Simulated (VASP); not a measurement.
GaFe:

```
Ga Fe
1.0
     2.74813    0.00000    0.00000
    -1.37407    2.37995    0.00000
     0.00000    0.00000    4.03078
Ga Fe
1 1
Direct
  0.00575 0.98048 0.51926
  0.66092 0.35285 0.98074
```

The cell comes from a database or a generator and needn't be the stable form of this composition.

The cell isn't the ideal one: all Fe atoms moved 0.2 Å in one direction.

| Quantity | Value |
| --- | --- |
| Program | VASP 6.6.1 |
| Task | relaxation of cell and atoms |
| Functional | PBE |
| Potentials or basis | VASP PAW PBE potentials, release 64 (Ga_d, Fe) |
| Cutoff | 600 eV |
| k mesh | 11 × 11 × 7 |
| Occupations | methfessel-paxton, width 0.2 eV |
| Spin | collinear spin, ferromagnetic start |
| Starting moments | [0.0, 3.0] μB |

At the start: pressure 2.9 GPa; volume 13.18 Å³/atom.

How do energy, volume and symmetry change on relaxing?

Over 10 steps the energy falls by 69.8 meV/atom and the volume is 13.24 Å³/atom (+0.4 %); space group Amm2 (No. 38, to 0.05 Å); moment 2.08 μB per cell.

The path:
| step | energy change (eV) | largest force (eV/Å) | pressure (GPa) | volume (Å³) |
| --- | --- | --- | --- | --- |
| 1 | 0.0000 | 1.6079 | 2.90 | 26.36 |
| 2 | -0.1222 | 0.1598 | -3.31 | 27.28 |
| 3 | -0.1226 | 0.1830 | -3.02 | 27.23 |
| 4 | -0.1334 | 0.1688 | 0.65 | 26.32 |
| 5 | -0.1335 | 0.1624 | 0.43 | 26.39 |
| 6 | -0.1367 | 0.1068 | 0.46 | 26.37 |
| 7 | -0.1389 | 0.0406 | 0.61 | 26.33 |
| 8 | -0.1394 | 0.0127 | -0.57 | 26.58 |
| 9 | -0.1395 | 0.0198 | -0.20 | 26.51 |
| 10 | -0.1396 | 0.0094 | -0.06 | 26.48 |

Final structure:
```cif
data_structure
_symmetry_space_group_name_H-M 'P 1'
_symmetry_Int_Tables_number 1
_cell_length_a 2.7142
_cell_length_b 2.7275
_cell_length_c 4.0539
_cell_angle_alpha 89.975
_cell_angle_beta 90.018
_cell_angle_gamma 118.094
_cell_volume 26.48
loop_
_atom_site_label
_atom_site_type_symbol
_atom_site_fract_x
_atom_site_fract_y
_atom_site_fract_z
_atom_site_occupancy
Ga1 Ga 0.00259 0.99616 0.49993 1
Fe1 Fe 0.66408 0.33717 0.00007 1
```

Timing: the PBE cell relaxation behind this (2 atoms in its input) took 28 min on one MPI rank of Intel Xeon Platinum 8259CL (Skylake/Cascade Lake). Launch command: `mpirun -np 1 vasp_std > vasp.out`. The host was shared, so the time is rough.
